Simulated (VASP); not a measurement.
# Dielectric function of Ba2HN

Wanted: where Ba2HN absorbs light, and how strongly it screens. The cell has space group R-3m. The start is a cell from a database of measured crystal structures.

Program: VASP 6.6.1. Level of theory: PBE; plane waves and PAW (Ba_sv_GW, N, H), in the first sound run; inputs show where later runs differ. Results are calculated unless marked as measured.

## Step 1: Starting point

The structure is trigonal, space group R-3m (No. 166). The conventional cell has a = 4.026 Å, b = 4.026 Å, c = 20.493 Å, α = 90.00°, β = 90.00°, γ = 120.00°. Ba has 3 N at 2.77 Å and 3 H at 3.01 Å nearest. N has 6 Ba at 2.77 Å nearest. H has 6 Ba at 3.01 Å nearest. Farther neighbours and most contacts between anions are not listed.

## Step 2: Ground state

The ground state comes first.

Contents of INCAR:

```
SYSTEM = Ba2HN
PREC = Accurate
ENCUT = 520
EDIFF = 1E-07
NELM = 100
ISMEAR = 0
SIGMA = 0.05
LREAL = .FALSE.
ALGO = Normal
GGA = PE
NBANDS = 19
LORBIT = 11
LWAVE = .FALSE.
LCHARG = .FALSE.
KPAR = 4
```

Contents of POSCAR:

```
Ba2HN
1.0
    2.0130000000      1.1622060919      6.8310000000
   -2.0130000000      1.1622060919      6.8310000000
    0.0000000000     -2.3244121838      6.8310000000
Ba N H
2 1 1
Direct
    0.7599600000      0.7599600000      0.7599600000
    0.2400400000      0.2400400000      0.2400400000
    0.5000000000      0.5000000000      0.5000000000
    0.0000000000      0.0000000000      0.0000000000
```

Contents of KPOINTS:

```
Automatic mesh
0
Gamma
7 7 7
0 0 0
```

The projector-augmented-wave data sets are Ba_sv_GW, N and H (PBE family, release 64).

Command:

```bash
mpirun -np 4 vasp_std
```

What it wrote:

```text
[banner, memory and clock lines left out]
running    4 mpi-ranks, on    1 nodes
 distrk:  each k-point on    1 cores,    4 groups
 distr:  one band on    1 cores,    1 groups

 POSCAR found type information on POSCAR BaN H
 POSCAR found :  3 types and       4 ions
 LDA part: xc-table for (Slater+PW92), standard interpolation
 POSCAR, INCAR and KPOINTS ok, starting setup
 FFT: planning ... GRIDC
 FFT: planning ... GRID_SOFT
 FFT: planning ... GRID
 WAVECAR not read
 entering main loop
       N       E                     dE             d eps       ncg     rms          rms(c)
DAV:   1     0.295059341841E+03    0.29506E+03   -0.96122E+03  1672   0.123E+03
DAV:   2     0.145574581413E+02   -0.28050E+03   -0.27440E+03  2696   0.465E+02
DAV:   3    -0.251594827918E+02   -0.39717E+02   -0.37738E+02  2917   0.184E+02
DAV:   4    -0.266493944154E+02   -0.14899E+01   -0.14869E+01  2864   0.443E+01
DAV:   5    -0.266650225475E+02   -0.15628E-01   -0.15622E-01  2952   0.574E+00    0.127E+01
DAV:   6    -0.203783580639E+02    0.62867E+01   -0.47904E+01  1920   0.304E+01    0.671E+00
DAV:   7    -0.203872304213E+02   -0.88724E-02   -0.83410E+00  2566   0.228E+01    0.458E+00
DAV:   8    -0.203076504171E+02    0.79580E-01   -0.47955E-01  1837   0.398E+00    0.180E+00
DAV:   9    -0.202865775744E+02    0.21073E-01   -0.13457E-01  2756   0.263E+00    0.401E-01
DAV:  10    -0.202901249597E+02   -0.35474E-02   -0.81396E-03  2032   0.720E-01    0.172E-01
DAV:  11    -0.202909321068E+02   -0.80715E-03   -0.17387E-03  2706   0.300E-01    0.716E-02
DAV:  12    -0.202909936968E+02   -0.61590E-04   -0.17099E-04  2269   0.952E-02    0.392E-02
DAV:  13    -0.202910228915E+02   -0.29195E-04   -0.81227E-05  2152   0.593E-02    0.759E-03
DAV:  14    -0.202910241373E+02   -0.12459E-05   -0.11634E-05  2547   0.260E-02    0.627E-03
DAV:  15    -0.202910254282E+02   -0.12909E-05   -0.11547E-05  2038   0.157E-02    0.395E-03
DAV:  16    -0.202910249968E+02    0.43148E-06   -0.23026E-06  2435   0.113E-02    0.192E-03
DAV:  17    -0.202910248756E+02    0.12120E-06   -0.23378E-07  1626   0.269E-03    0.571E-04
DAV:  18    -0.202910248578E+02    0.17736E-07   -0.53860E-08  1259   0.268E-03
   1 F= -.20291025E+02 E0= -.20291025E+02  d E =-.402857E-12
```

Wall time 48 s (4 MPI ranks of Intel Xeon 6975P-C (Granite Rapids), shared host); peak memory 1.8 GiB.

Lines that name or quote the potential files are left out of all logs, and their timing lines are given in words.

OUTCAR, selected parts (step 2):

```text
ion  position               nearest neighbor table
   1  0.760  0.760  0.760-
   2  0.240  0.240  0.240-
   3  0.500  0.500  0.500-
   4  0.000  0.000  0.000-

  LATTYP: Found a trigonal (rhomboedric) cell.
 ALAT       =     7.2156394727
 COS(alpha) =     0.8443432731

 Subroutine GETGRP returns: Found 12 space group operations
 (whereof 12 operations were pure point group operations)

The static configuration has the point symmetry D_3d.

 Found     44 irreducible k-points:

   k-points           NKPTS =     44   k-points in BZ     NKDIM =     44   number of bands    NBANDS=     19

   dimension x,y,z NGX =    54 NGY =   54 NGZ =   54
   dimension x,y,z NGXF=   108 NGYF=  108 NGZF=  108

   ENCUT  =  520.0 eV  38.22 Ry    6.18 a.u.  13.42 13.42 13.42*2*pi/ulx,y,z

   NELECT =      26.0000    total number of electrons

 k-points in reciprocal lattice and weights: Automatic mesh
   0.00000000  0.00000000  0.00000000       0.003
   0.14285714 -0.00000000  0.00000000       0.017
   0.28571429  0.00000000 -0.00000000       0.017
   0.42857143  0.00000000  0.00000000       0.017
   0.14285714  0.14285714  0.00000000       0.017
   0.28571429  0.14285714  0.00000000       0.035
   0.42857143  0.14285714  0.00000000       0.035
  -0.42857143  0.14285714  0.00000000       0.035
  -0.28571429  0.14285714  0.00000000       0.035
[...]
0.42857143  0.42857143  0.42857143       0.006
  -0.42857143  0.42857143  0.42857143       0.017

 average (electrostatic) potential at core
       1 -81.3800       2 -81.3800       3 -61.9598       4 -30.4967

 E-fermi :   4.4582

 k-point     1 :       0.0000    0.0000    0.0000
  band No.  band energies     occupation
    ...
      9      -5.7114      2.00000
     10       1.3346      2.00000
     11       2.7806      2.00000
     12       3.6129      2.00000
     13       3.6129      2.00000
     14       7.4173      0.00000
     15       7.5553      0.00000
     16       7.8398      0.00000
     17       7.8398      0.00000
     18       8.8421      0.00000
    ...

 k-point     2 :       0.1429   -0.0000    0.0000
  band No.  band energies     occupation
    ...
      9      -5.5715      2.00000
     10       1.3327      2.00000
     11       3.0825      2.00000
     12       3.7024      2.00000
     13       3.8151      2.00000
     14       6.8605      0.00000
     15       7.3897      0.00000
     16       7.7286      0.00000
     17       8.0439      0.00000
     18       8.3881      0.00000
    ...

 k-point     3 :       0.2857    0.0000   -0.0000
  band No.  band energies     occupation
    ...
      9      -5.5073      2.00000
     10       1.5524      2.00000
     11       3.5163      2.00000
     12       3.8552      2.00000
     13       3.8574      2.00000
     14       6.2191      0.00000
     15       6.9368      0.00000
     16       7.6408      0.00000
     17       8.5102      0.00000
     18       8.5167      0.00000
    ...

  Total        0.0187468      0.0187468      0.2092823     -0.0000000      0.0000000      0.0000000
  in kB        0.3132391      0.3132391      3.4968793     -0.0000000      0.0000000      0.0000000
  external PRESSURE =       1.3744525 kB  Pullay stress =       0.0000000 kB

  energy-cutoff  :      520.00
  volume of cell :       95.89
      direct lattice vectors                 reciprocal lattice vectors
     2.013000000  1.162206092  6.831000000     0.248385494  0.143405432  0.048797150
    -2.013000000  1.162206092  6.831000000    -0.248385494  0.143405432  0.048797150
     0.000000000 -2.324412184  6.831000000     0.000000000 -0.286810864  0.048797150

 POSITION                                       TOTAL-FORCE (eV/Angst)
 -----------------------------------------------------------------------------------
      0.00000      0.00000     15.57386         0.000000      0.000000      0.065768
      0.00000      0.00000      4.91914         0.000000     -0.000000     -0.065768
      0.00000      0.00000     10.24650        -0.000000     -0.000000     -0.000000
      0.00000      0.00000      0.00000         0.000000     -0.000000      0.000000
 -----------------------------------------------------------------------------------
    total drift:                                0.000000      0.000000     -0.000000

  FREE ENERGIE OF THE ION-ELECTRON SYSTEM (eV)
  ---------------------------------------------------
  free  energy   TOTEN  =       -20.2910248578 eV

  energy  without entropy=      -20.2910248578  energy(sigma->0) =      -20.29102486

 total charge
# of ion       s       p       d       f       tot
--------------------------------------------------
    1        1.803   4.512   0.164   0.017   6.496
    2        1.803   4.512   0.164   0.017   6.496
    3        1.259   2.292   0.000   0.000   3.550
    4        0.500   0.001   0.000   0.000   0.501
--------------------------------------------------
tot          5.364  11.317   0.328   0.035  17.043

[... 3 further parts left out ...]
```

The gap is read on the k-mesh alone, so it is an upper bound where the band edges lie off the mesh.

This step gave:

```
free energy (TOTEN)            : -20.29 eV
Fermi energy                   : 4.458 eV
pressure                       : 0.1374 GPa
gap on the k-mesh              : 1.209 eV
least direct gap on the k-mesh : 1.358 eV
```

The cell has a gap of 1.21 eV on this mesh. Spin-orbit coupling is left out, which can shift or reorder these edges. Forces of up to 0.066 eV/Å remain in these settings.

## Step 3: Spectrum

LOPTICS sums the direct transitions; the mesh is finer and NBANDS larger than for the ground state.

Changes to INCAR since step 2:

```diff
@@ -10,4 +10,3 @@
 GGA = PE
-NBANDS = 19
-LORBIT = 11
+NBANDS = 56
 LWAVE = .FALSE.
@@ -15 +14,4 @@
 KPAR = 4
+LOPTICS = .TRUE.
+NEDOS = 2000
+CSHIFT = 0.1
```

POSCAR is that of step 2.

Contents of KPOINTS:

```
Automatic mesh
0
Gamma
9 9 9
0 0 0
```

Command:

```bash
mpirun -np 4 vasp_std
```

What it wrote:

```text
[... set-up lines as in an earlier step ...]
 entering main loop
       N       E                     dE             d eps       ncg     rms          rms(c)
DAV:   1     0.237515957682E+03    0.23752E+03   -0.79791E+03  9520   0.420E+02
DAV:   2     0.465579985173E+01   -0.23286E+03   -0.20382E+03 10032   0.146E+02
DAV:   3    -0.251404133833E+02   -0.29796E+02   -0.28714E+02 11080   0.556E+01
DAV:   4    -0.266531503823E+02   -0.15127E+01   -0.15054E+01 15112   0.156E+01
DAV:   5    -0.266650278743E+02   -0.11877E-01   -0.11876E-01 14584   0.230E+00    0.127E+01
DAV:   6    -0.210999537879E+02    0.55651E+01   -0.25763E+01 15592   0.103E+01    0.788E+00
DAV:   7    -0.204317230911E+02    0.66823E+00   -0.27092E+00 14336   0.410E+00    0.357E+00
DAV:   8    -0.202872729725E+02    0.14445E+00   -0.70158E-01 13232   0.213E+00    0.121E+00
DAV:   9    -0.202863338979E+02    0.93907E-03   -0.65562E-02 14024   0.716E-01    0.643E-01
DAV:  10    -0.202925752860E+02   -0.62414E-02   -0.21831E-02 12912   0.388E-01    0.311E-01
DAV:  11    -0.202910507078E+02    0.15246E-02   -0.24425E-03 13184   0.126E-01    0.142E-01
DAV:  12    -0.202910318743E+02    0.18834E-04   -0.42049E-04 13272   0.582E-02    0.649E-02
DAV:  13    -0.202909954960E+02    0.36378E-04   -0.90652E-05 13848   0.264E-02    0.215E-02
DAV:  14    -0.202909979362E+02   -0.24402E-05   -0.12578E-05 13584   0.103E-02    0.696E-03
DAV:  15    -0.202909983239E+02   -0.38769E-06   -0.13158E-06 11312   0.287E-03    0.332E-03
DAV:  16    -0.202909983216E+02    0.22994E-08   -0.16030E-07 13192   0.106E-03
   1 F= -.20290998E+02 E0= -.20290998E+02  d E =-.164804E-11
 optical routines
 imaginary and real dielectric function
 recalculating local potential from charge density
 direction            1
 direction            2
 direction            3
```

Wall time 3.5 min (4 MPI ranks); peak memory 3.7 GiB.

From OUTCAR (step 3):

```text
The static configuration has the point symmetry D_3d.

 Found     85 irreducible k-points:

   k-points           NKPTS =     85   k-points in BZ     NKDIM =     85   number of bands    NBANDS=     56

   NELECT =      26.0000    total number of electrons

 E-fermi :   4.4700

 k-point     2 :       0.1111    0.0000   -0.0000
  band No.  band energies     occupation
    ...
      9      -5.6120      2.00000
     10       1.3208      2.00000
     11       2.9780      2.00000
     12       3.6700      2.00000
     13       3.7573      2.00000
     14       7.0150      0.00000
     15       7.5496      0.00000
     16       7.7427      0.00000
     17       7.9677      0.00000
     18       8.3811      0.00000
    ...

 k-point     3 :       0.2222   -0.0000    0.0000
  band No.  band energies     occupation
    ...
      9      -5.5077      2.00000
     10       1.4307      2.00000
     11       3.3558      2.00000
     12       3.7928      2.00000
     13       3.8707      2.00000
     14       6.4999      0.00000
     15       7.0307      0.00000
     16       7.6643      0.00000
     17       8.2873      0.00000
     18       8.5571      0.00000
    ...

  Total        0.0186063      0.0186063      0.2097388      0.0000000      0.0000000      0.0000000
  in kB        0.3108911      0.3108911      3.5045072      0.0000000      0.0000000      0.0000000
  external PRESSURE =       1.3754298 kB  Pullay stress =       0.0000000 kB

 POSITION                                       TOTAL-FORCE (eV/Angst)
 -----------------------------------------------------------------------------------
      0.00000      0.00000     15.57386         0.000000     -0.000000      0.065576
      0.00000      0.00000      4.91914         0.000000      0.000000     -0.065576
      0.00000      0.00000     10.24650         0.000000      0.000000      0.000000
      0.00000      0.00000      0.00000        -0.000000      0.000000     -0.000000
 -----------------------------------------------------------------------------------
    total drift:                                0.000000     -0.000000     -0.000000

  FREE ENERGIE OF THE ION-ELECTRON SYSTEM (eV)
  ---------------------------------------------------
  free  energy   TOTEN  =       -20.2909983216 eV

  energy  without entropy=      -20.2909983216  energy(sigma->0) =      -20.29099832

 plasma frequency squared (from intraband transitions) (eV^2)
  --------------------------------------------------------------------------------------
       0.000       0.000       0.000
       0.000       0.000      -0.000
       0.000      -0.000       0.000

[... 7 parts as in an earlier step ...]

[... 5 further parts left out ...]
```

These are independent-particle spectra without excitons or local fields, and fine structure depends on the mesh and on CSHIFT.

This step gave:

| Property | Result |
| --- | --- |
| Fermi energy | 4.47 eV |
| pressure | 0.1375 GPa |
| gap on the k-mesh | 1.161 eV |
| least direct gap on the k-mesh | 1.353 eV |

The imaginary dielectric function has structure finer than the step of the table below, so its rows give means over 0.5 eV, whole bins alone (the curve runs from 0 to 25.0 eV). Peaks (eV: height): xx 3.11: 6.85, 4.86: 6.13, 13.76: 2.96; zz 2.41: 10.6, 3.17: 7.53, 6.30: 5.53, 14.21: 3.13.

Absorption under the direct gap is the tail of the CSHIFT broadening, and fine structure depends on the mesh. Table of imaginary dielectric function by photon energy; means over each step:

| photon energy (eV) | xx | zz |
| --- | --- | --- |
| 0.5 | 0.0678 | 0.0690 |
| 1.0 | 0.213 | 0.216 |
| 1.5 | 1.29 | 1.02 |
| 2.0 | 3.90 | 4.01 |
| 2.5 | 6.31 | 9.08 |
| 3.0 | 6.47 | 6.54 |
| 3.5 | 5.67 | 4.95 |
| 4.0 | 4.93 | 3.12 |
| 4.5 | 5.33 | 2.88 |
| 5.0 | 5.71 | 3.64 |
| 5.5 | 4.81 | 4.78 |
| 6.0 | 3.94 | 5.03 |
| 6.5 | 3.19 | 5.08 |
| 7.0 | 3.16 | 5.01 |
| 7.5 | 3.26 | 4.17 |
| 8.0 | 2.53 | 2.48 |
| 8.5 | 1.81 | 1.40 |
| 9.0 | 1.67 | 1.30 |
| 9.5 | 1.91 | 1.48 |
| 10.0 | 1.32 | 0.995 |
| 10.5 | 0.829 | 0.521 |
| 11.0 | 0.576 | 0.440 |
| 11.5 | 0.680 | 0.493 |
| 12.0 | 0.838 | 0.573 |
| 12.5 | 0.770 | 0.691 |
| 13.0 | 0.832 | 0.753 |
| 13.5 | 2.36 | 1.61 |
| 14.0 | 2.49 | 2.60 |
| 14.5 | 1.97 | 2.74 |
| 15.0 | 2.25 | 2.12 |
| 15.5 | 2.45 | 1.94 |
| 16.0 | 2.22 | 2.55 |
| 16.5 | 2.08 | 2.28 |
| 17.0 | 1.91 | 2.19 |
| 17.5 | 1.89 | 2.33 |
| 18.0 | 1.93 | 2.06 |
| 18.5 | 2.08 | 2.24 |
| 19.0 | 2.03 | 2.28 |
| 19.5 | 1.75 | 1.98 |
| 20.0 | 1.32 | 1.38 |
| 20.5 | 1.20 | 1.04 |
| 21.0 | 1.07 | 0.921 |
| 21.5 | 0.975 | 0.977 |
| 22.0 | 0.792 | 0.600 |
| 22.5 | 0.541 | 0.329 |
| 23.0 | 0.390 | 0.235 |
| 23.5 | 0.299 | 0.228 |
| 24.0 | 0.264 | 0.173 |
| 24.5 | 0.237 | 0.175 |

The real dielectric function by photon energy:

| photon energy (eV) | xx | zz |
| --- | --- | --- |
| 0 | 7.20 | 7.21 |
| 1 | 7.94 | 7.96 |
| 2 | 9.73 | 11.8 |
| 3 | 5.51 | 4.41 |
| 4 | 2.68 | 2.25 |
| 5 | 1.58 | 3.96 |
| 6 | 0.549 | 2.47 |
| 7 | 0.920 | 0.241 |
| 8 | -0.113 | -1.33 |
| 9 | 0.444 | 0.188 |
| 10 | 0.0184 | 0.0294 |
| 11 | 0.868 | 0.954 |
| 12 | 1.60 | 1.60 |
| 13 | 2.45 | 2.25 |
| 14 | 1.23 | 2.54 |
| 15 | 1.56 | 1.04 |
| 16 | 0.756 | 1.16 |
| 17 | 0.437 | 0.734 |
| 18 | 0.583 | 0.282 |
| 19 | -0.101 | -0.356 |
| 20 | -0.435 | -0.785 |
| 21 | -0.356 | -0.480 |
| 22 | -0.459 | -0.666 |
| 23 | -0.287 | -0.189 |
| 24 | -0.0280 | 0.0305 |

(Continued in part 2 of 3.)

[Lines on the potential files, build, host, timing and source positions are cut from VASP's logs without a mark.]

[Logs are printed without paths, hosts, clocks, repeated set-up lines and the standing remarks that a program may print on its own settings, such as how far it seeks lower states.]

[Hosts, paths, dates, database ids (printed as entryN), source tags and the programs' standing remarks are cut or masked in the printed files.]
